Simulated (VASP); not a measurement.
# Li4Bi2O5 (P-1) in VASP: electric field gradients with r2SCAN

Aim: the electric field gradients of Li4Bi2O5 with r2SCAN.

Program: VASP 6.6.1. These are calculated values, not measurements. Logs are shortened: lines on timing, memory, paths and dates and some standing lists are left out, and cuts for length are marked.

**1. The cell of the first run**

The typed cell holds 22 atoms: a = 5.541 Å, b = 7.691 Å, c = 7.981 Å, α = 89.29°, β = 70.48°, γ = 71.86°.

**2. Electric field gradients, r2SCAN**

File POSCAR:

```
Li4Bi2O5
1.0
    5.5408080000      0.0000000000      0.0000000000
    2.3950820000      7.3086210000      0.0000000000
    2.6663980000     -0.7694030000      7.4825980000
Li Bi O
8 4 10
Direct
    0.3269620000      0.1887510000      0.5287660000
    0.1355390000      0.0105460000      0.3446830000
    0.1408520000      0.6464090000      0.6620140000
    0.1098690000      0.3284040000      0.9869440000
    0.8901310000      0.6715960000      0.0130560000
    0.8591480000      0.3535910000      0.3379860000
    0.8644610000      0.9894540000      0.6553170000
    0.6730380000      0.8112490000      0.4712340000
    0.3466180000      0.8770200000      0.8788140000
    0.3151180000      0.5992510000      0.2476240000
    0.6848820000      0.4007490000      0.7523760000
    0.6533820000      0.1229800000      0.1211860000
    0.9705730000      0.4833720000      0.8220910000
    0.4840110000      0.3539270000      0.3580970000
    0.4676990000      0.0563930000      0.7024370000
    0.0419300000      0.7837820000      0.4679840000
    0.9559340000      0.8834030000      0.8737370000
    0.0440660000      0.1165970000      0.1262630000
    0.9580700000      0.2162180000      0.5320160000
    0.5323010000      0.9436070000      0.2975630000
    0.5159890000      0.6460730000      0.6419030000
    0.0294270000      0.5166280000      0.1779090000
```

File INCAR.step1:

```
ALGO     = Normal         # electronic algorithm
EDIFF    = 1E-4           # SCF threshold, eV
ENCUT    = 520            # plane-wave cutoff, eV
GGA      = PE             # functional
ISMEAR   = -1             # smearing method
LASPH    = True           # aspherical terms in the spheres
LCHARG   = False          # write CHGCAR
LREAL    = Auto         
LWAVE    = True           # write WAVECAR
NBANDS   = 89             # bands
NELM     = 100            # most SCF steps
PREC     = Accurate       # precision mode
SIGMA    = 0.02           # smearing width, eV
```

File INCAR.step2:

```
ALGO     = Normal         # electronic algorithm
EDIFF    = 1E-8           # SCF threshold, eV
ENCUT    = 520            # plane-wave cutoff, eV
ISIF     = 2              # what is computed and relaxed
ISMEAR   = -1             # smearing method
ISTART   = 1            
LASPH    = True           # aspherical terms in the spheres
LCHARG   = False          # write CHGCAR
LEFG     = True         
LMIXTAU  = True         
LREAL    = Auto         
LWAVE    = False          # write WAVECAR
METAGGA  = R2SCAN         # meta-GGA
NBANDS   = 89             # bands
NELM     = 100            # most SCF steps
PREC     = Accurate       # precision mode
SIGMA    = 0.02           # smearing width, eV
```

File KPOINTS:

```
k-points
0
Gamma
  5 3 3
```

Potentials or basis: VASP PAW PBE potentials, release 64 (Li_sv, Bi_d, O).

Started as:

```bash
$ cat potpaw_PBE.64/Li_sv/POTCAR potpaw_PBE.64/Bi_d/POTCAR potpaw_PBE.64/O/POTCAR > POTCAR
$ cp INCAR.step1 INCAR
$ mpirun -np 1 vasp_std > vasp.out
$ cp INCAR.step2 INCAR
$ mpirun -np 1 vasp_std > vasp.out
```

OUTCAR:

```text
EDIFF = 1E-8
   ENCUT = 520
   ISIF = 2
   ISMEAR = -1
   ISTART = 1
   LASPH = True
   LREAL = Auto
   METAGGA = R2SCAN
   NELM = 100
   PREC = Accurate

 ion  position               nearest neighbor table
   1  0.327  0.189  0.529-  15 1.94  19 1.98  14 2.02  12 3.11
   2  0.136  0.011  0.345-  19 1.95  20 2.00  18 2.06  16 2.11   7 2.47  10 3.03  12 3.20
   3  0.141  0.646  0.662-  16 2.00  13 2.00  21 2.03  17 2.23  10 3.11   9 3.18
   4  0.110  0.328  0.987-  13 1.95  22 1.95  18 2.02   5 2.52
   5  0.890  0.672  0.013-  22 1.95  13 1.95  17 2.02   4 2.52
   6  0.859  0.354  0.338-  19 2.00  22 2.00  14 2.03  18 2.23  11 3.11  12 3.18
   7  0.864  0.989  0.655-  16 1.95  15 2.00  17 2.06  19 2.11   2 2.47  11 3.03   9 3.20
   8  0.673  0.811  0.471-  20 1.94  16 1.98  21 2.02   9 3.11
   9  0.347  0.877  0.879-  15 2.06  17 2.16  21 2.34  18 2.46   8 3.11   3 3.18   7 3.20  11 3.54
                            12 3.56  10 3.60  12 3.81
  10  0.315  0.599  0.248-  16 2.08  22 2.11  14 2.15   2 3.03   3 3.11  12 3.54   9 3.60  11 3.87

  11  0.685  0.401  0.752-  19 2.08  13 2.11  21 2.15   7 3.03   6 3.11   9 3.54  12 3.60  10 3.87

  12  0.653  0.123  0.121-  20 2.06  18 2.16  14 2.34  17 2.46   1 3.11   6 3.18   2 3.20  10 3.54
                             9 3.56  11 3.60   9 3.81
  13  0.971  0.483  0.822-   4 1.95   5 1.95   3 2.00  11 2.11
  14  0.484  0.354  0.358-   1 2.02   6 2.03  10 2.15  12 2.34
  15  0.468  0.056  0.702-   1 1.94   7 2.00   9 2.06
  16  0.042  0.784  0.468-   7 1.95   8 1.98   3 2.00  10 2.08   2 2.11
  17  0.956  0.883  0.874-   5 2.02   7 2.06   9 2.16   3 2.23  12 2.46
  18  0.044  0.117  0.126-   4 2.02   2 2.06  12 2.16   6 2.23   9 2.46
  19  0.958  0.216  0.532-   2 1.95   1 1.98   6 2.00  11 2.08   7 2.11
  20  0.532  0.944  0.298-   8 1.94   2 2.00  12 2.06
  21  0.516  0.646  0.642-   8 2.02   3 2.03  11 2.15   9 2.34
  22  0.029  0.517  0.178-   5 1.95   4 1.95   6 2.00  10 2.11

  LATTYP: Found a triclinic cell.
 ALAT       =     5.5408080000
 B/A-ratio  =     1.4403422531
 C/A-ratio  =     1.3880749993
 COS(alpha) =     0.0124302791
 COS(beta)  =     0.3114112899
 COS(gamma) =     0.3341074598

  Lattice vectors:

 A1 = (  -5.5408080000,   0.0000000000,   0.0000000000)
 A2 = (  -2.6663980000,   0.7694030000,  -7.4825980000)
 A3 = (  -2.3950820000,  -7.3086210000,   0.0000000000)

Analysis of symmetry for initial positions (statically):
=====================================================================
 Subroutine PRICEL returns:
 Original cell was already a primitive cell.

 Routine SETGRP: Setting up the symmetry group for a
 triclinic supercell.

 Subroutine GETGRP returns: Found  2 space group operations
 (whereof  2 operations were pure point group operations)
 out of a pool of  2 trial point group operations.

The static configuration has the point symmetry S_2 .

Analysis of symmetry for dynamics (positions and initial velocities):
=====================================================================
 Subroutine PRICEL returns:
 Original cell was already a primitive cell.

 Routine SETGRP: Setting up the symmetry group for a
 triclinic supercell.

 Subroutine GETGRP returns: Found  2 space group operations
 (whereof  2 operations were pure point group operations)
 out of a pool of  2 trial point group operations.

The dynamic configuration has the point symmetry S_2 .

 Subroutine INISYM returns: Found  2 space group operations
 (whereof  2 operations are pure point group operations),
 and found     1 'primitive' translations

----------------------------------------------------------------------------------------

                                     Primitive cell

  volume of cell :     303.0128

  direct lattice vectors                    reciprocal lattice vectors
     5.540808000  0.000000000  0.000000000     0.180479093 -0.059144157 -0.070394639
     2.395082000  7.308621000  0.000000000     0.000000000  0.136824717  0.014069090
     2.666398000 -0.769403000  7.482598000     0.000000000  0.000000000  0.133643422

  length of vectors
[... 121 lines left out ...]
   LREAL  =      T    real-space projection
   EDIFFG = 0.1E-06   stopping-criterion for IOM
   NSW    =      0    number of steps for IOM
   IBRION =     -1    ionic relax: 0-MD 1-quasi-New 2-CG
   NFREE  =      0    steps in history (QN), initial steepest desc. (CG)
   ISIF   =      2    stress and relaxation
   ISYM   =      2    0-nonsym 1-usesym 2-fastsym
   POTIM  = 0.5000    time-step for ionic-motion
   TEBEG  =    0.0;   TEEND  =   0.0 temperature during run
   PSTRESS=    0.0 pullay stress
   NELECT =     144.0000    total number of electrons
   NUPDOWN=      -1.0000    fix difference up-down
   EMIN   =  10.00;   EMAX   =-10.00  energy-range for DOS
   EFERMI =   0.00;   METHOD = LEGACY
   ISMEAR =    -1;   SIGMA  =   0.02  broadening in eV -4-tet -1-fermi 0-gaus
   EFERMI_NEDOS =   21; number of points for ismear=-14 and -15
   IALGO  =     38    algorithm
   IMIX   =      4    mixing-type and parameters
     AMIX     =   0.40;   BMIX     =  1.00
     AMIX_MAG =   1.60;   BMIX_MAG =  1.00
  volume/ion in A,a.u.               =      13.77        92.95
  Fermi-wavevector in a.u.,A,eV,Ry     =   1.277542  2.414205 22.206269  1.632115
  Thomas-Fermi vector in A             =   2.410136
   LORBIT       =      0    0 simple, 1 ext, 2 COOP (PROOUT), +10 PAW based schemes
   METAGGA = R2SCAN    functional components
   LHFCALC =     F    Hartree Fock is set to
   AEXX    =    0.0000 exact exchange contribution
   IVDW    =     0    specifies the selected vdW correction
   LEPSILON=     F    determine dielectric tensor
   LRPA    =     F    only Hartree local field effects (RPA)
 non-spin polarized calculation
  energy-cutoff  :      520.00
  volume of cell :      303.01
 maximum number of plane-waves:      8174
 NGX is ok and might be reduce to    42
   NGX = 21   NGY = 29   NGZ = 29

 number of electron     143.9999977 magnetization

 Free energy of the ion-electron system (eV)
  ---------------------------------------------------
  ext. energy  EPLUGINS =         0.00000000
  ---------------------------------------------------
  free energy    TOTEN  =      -350.25267916 eV

  energy without entropy =     -350.25267916  energy(sigma->0) =     -350.25267916

 E-fermi :   2.9990     XC(G=0): -10.0227

 val. band max:        2.5717437705   @ k =   0.4000   0.0000   0.3333
 cond. band min:       5.6470618540   @ k =   0.4000  -0.3333   0.3333
 fundamental gap:      3.0753180834
 Fermi energy:         2.9990069168

 k-point     1 :       0.0000    0.0000    0.0000
  band No.  band energies     occupation
      1     -42.3102      2.00000
      2     -42.2843      2.00000
      3     -41.9743      2.00000
      4     -41.9454      2.00000
      5     -41.8912      2.00000
      6     -41.8907      2.00000
[... 1990 lines left out ...]
     83       9.2582      0.00000
     84      10.0152      0.00000
 [bands above 84 left out]

------------------------ aborting loop because EDIFF is reached ----------------------------------------

  FORCE on cell =-STRESS in cart. coord.  units (eV):
  Direction    XX          YY          ZZ          XY          YZ          ZX
  --------------------------------------------------------------------------------------
  -------------------------------------------------------------------------------------
  Total       -7.4281472     -7.5482379     -6.8918369     -0.1530328      0.0128397      0.0446470
  in kB      -39.2762603    -39.9112388    -36.4405245     -0.8091596      0.0678895      0.2360705
  external PRESSURE =     -38.5426745 kB  Pullay stress =       0.0000000 kB

 VOLUME and BASIS-vectors are now :
 -----------------------------------------------------------------------------
  energy-cutoff  :      520.00
  volume of cell :      303.01
      direct lattice vectors                 reciprocal lattice vectors
     5.540808000  0.000000000  0.000000000     0.180479093 -0.059144157 -0.070394639
     2.395082000  7.308621000  0.000000000     0.000000000  0.136824717  0.014069090
     2.666398000 -0.769403000  7.482598000     0.000000000  0.000000000  0.133643422

 POSITION                                       TOTAL-FORCE (eV/Angst)
 -----------------------------------------------------------------------------------
      3.67361      0.97268      3.95654        -0.054505      0.030724     -0.014869
      1.69532     -0.18812      2.57912         0.076976     -0.012189      0.033696
      4.09383      4.21500      4.95358        -0.032997      0.097581      0.072963
      4.02690      1.64082      7.38491         0.014461      0.008636     -0.046417
      6.57538      4.89840      0.09769        -0.014461     -0.008636      0.046417
      6.50846      2.32422      2.52901         0.032997     -0.097581     -0.072963
[... 14 lines left out ...]
      6.11796      4.22802      4.80310         0.078704     -0.136473      0.208297
      1.87479      3.63895      1.33122         0.339778      0.041182      0.008927
 -----------------------------------------------------------------------------------
    total drift:                               -0.000000      0.000000     -0.000000

  FREE ENERGIE OF THE ION-ELECTRON SYSTEM (eV)
  ---------------------------------------------------
  free  energy   TOTEN  =      -350.2526791626 eV

  energy  without entropy=     -350.2526791626  energy(sigma->0) =     -350.25267916

 Electric field gradients (V/A^2)
---------------------------------------------------------------------
 ion       V_xx      V_yy      V_zz      V_xy      V_xz      V_yz
---------------------------------------------------------------------
   1      -0.337     0.012     0.325     0.354    -0.140     1.095
   2      -0.369     0.151     0.218     0.506    -0.030     0.525
   3      -0.430     0.130     0.300    -0.292     0.389     1.085
   4       1.904    -0.847    -1.057    -0.181    -1.127     0.573
   5       1.904    -0.847    -1.057    -0.181    -1.127     0.573
   6      -0.430     0.130     0.300    -0.292     0.389     1.085
[... 14 lines left out ...]
  21     -53.281    61.637    -8.357   -32.179    16.028     2.390
  22      63.797   -34.741   -29.056    24.306    23.997     7.099
---------------------------------------------------------------------

 Electric field gradients after diagonalization (V/A^2)
 (convention: |V_zz| > |V_xx| > |V_yy|)
----------------------------------------------------------------------
 ion       V_xx      V_yy      V_zz     asymmetry (V_yy - V_xx)/ V_zz
----------------------------------------------------------------------
   1      -1.107    -0.178     1.285       0.723
   2      -0.784    -0.027     0.811       0.933
   3      -1.180    -0.128     1.308       0.804
   4      -1.718    -0.607     2.325       0.478
   5      -1.718    -0.607     2.325       0.478
   6      -1.180    -0.128     1.308       0.804
[... 14 lines left out ...]
  21     -66.169    -3.904    70.074       0.889
  22     -40.764   -34.676    75.440       0.081
----------------------------------------------------------------------

           NMR quadrupolar parameters

 Cq : quadrupolar parameter    Cq=e*Q*V_zz/h
 eta: asymmetry parameters     (V_yy - V_xx)/ V_zz
 Q  : nuclear electric quadrupole moment in mb (millibarn)
----------------------------------------------------------------------
 ion       Cq(MHz)       eta       Q (mb)
----------------------------------------------------------------------
   1       0.003       0.723       1.000
   2       0.002       0.933       1.000
   3       0.003       0.804       1.000
   4       0.006       0.478       1.000
   5       0.006       0.478       1.000
   6       0.003       0.804       1.000
[... 14 lines left out ...]
  21       0.169       0.889       1.000
  22       0.182       0.081       1.000
----------------------------------------------------------------------
```

Run time: 53 min. Hardware: 1 thread of AMD EPYC 9R45 (Zen 5), shared host; peak memory 0.63 GiB.

What came out:

```yaml
Free_energy: -350.2527 eV
Largest_force: 0.511 eV/Å
Band_gap_on_the_k_mesh: 3.08 eV (least direct gap 3.12 eV)
Largest_electric_field_gradient_by_atom: Li +1.3, +0.8, +2.3 (each value once); Bi -580.9, -401.9 (each value once); O +75.4, +70.1, +91.0, +88.4, +68.0 (each value once) V/Å²
```

Forces in eV/Å, atoms in the order of the input:
```
Li  -0.055  0.031 -0.015
Li   0.077 -0.012  0.034
Li  -0.033  0.098  0.073
Li   0.014  0.009 -0.046
Li  -0.014 -0.009  0.046
Li   0.033 -0.098 -0.073
Li  -0.077  0.012 -0.034
Li   0.055 -0.031  0.015
Bi  -0.198  0.262 -0.361
Bi  -0.313 -0.172  0.366
Bi   0.313  0.172 -0.366
Bi   0.198 -0.262  0.361
O   -0.340 -0.041 -0.009
O   -0.079  0.136 -0.208
O   -0.117 -0.297  0.294
O    0.043 -0.196 -0.210
O    0.371  0.014  0.024
O   -0.371 -0.014 -0.024
O   -0.043  0.196  0.210
O    0.117  0.297 -0.294
O    0.079 -0.136  0.208
O    0.340  0.041  0.009
```

Levels at points of the mesh, in eV from the valence-band top:
```csv
k point,band 70,band 71,band 72,band 73,band 74,band 75
"(0.00, 0.00, 0.00)",-0.58,-0.42,-0.11,3.18,3.82,4.06
```

Electric field gradients, principal values (V/Å²):
| atom | least | middle | greatest (by size) |
| --- | --- | --- | --- |
| 1 Li | -0.178 | -1.107 | 1.285 |
| 2 Li | -0.027 | -0.784 | 0.811 |
| 3 Li | -0.128 | -1.180 | 1.308 |
| 4 Li | -0.607 | -1.718 | 2.325 |
| 5 Li | -0.607 | -1.718 | 2.325 |
| 6 Li | -0.128 | -1.180 | 1.308 |
| 7 Li | -0.027 | -0.784 | 0.811 |
| 8 Li | -0.178 | -1.107 | 1.285 |
| 9 Bi | 79.794 | 501.098 | -580.891 |
| 10 Bi | 139.388 | 262.469 | -401.857 |
| 11 Bi | 139.388 | 262.469 | -401.857 |
| 12 Bi | 79.794 | 501.098 | -580.891 |
| 13 O | -34.676 | -40.764 | 75.440 |
| 14 O | -3.904 | -66.169 | 70.074 |
| 15 O | -37.946 | -53.096 | 91.042 |
| 16 O | -31.270 | -57.129 | 88.399 |
| 17 O | -23.130 | -44.895 | 68.025 |
| 18 O | -23.130 | -44.895 | 68.025 |
| 19 O | -31.270 | -57.129 | 88.399 |
| 20 O | -37.946 | -53.096 | 91.042 |
| 21 O | -3.904 | -66.169 | 70.074 |
| 22 O | -34.676 | -40.764 | 75.440 |

Caveat: the cutoff is under 1.25 times the usual one of these potentials, so pressure, stress and relaxed cells hold a basis-set (Pulay) error; without QUAD_EFG the Cq values of the log hold for a quadrupole moment of 1 mb, not for the nuclei; the PAW data sets were made with another functional, which shifts forces and pressure a little; spin-orbit coupling is left out, which moves the levels of the heavy elements. A k mesh can miss the band edges.
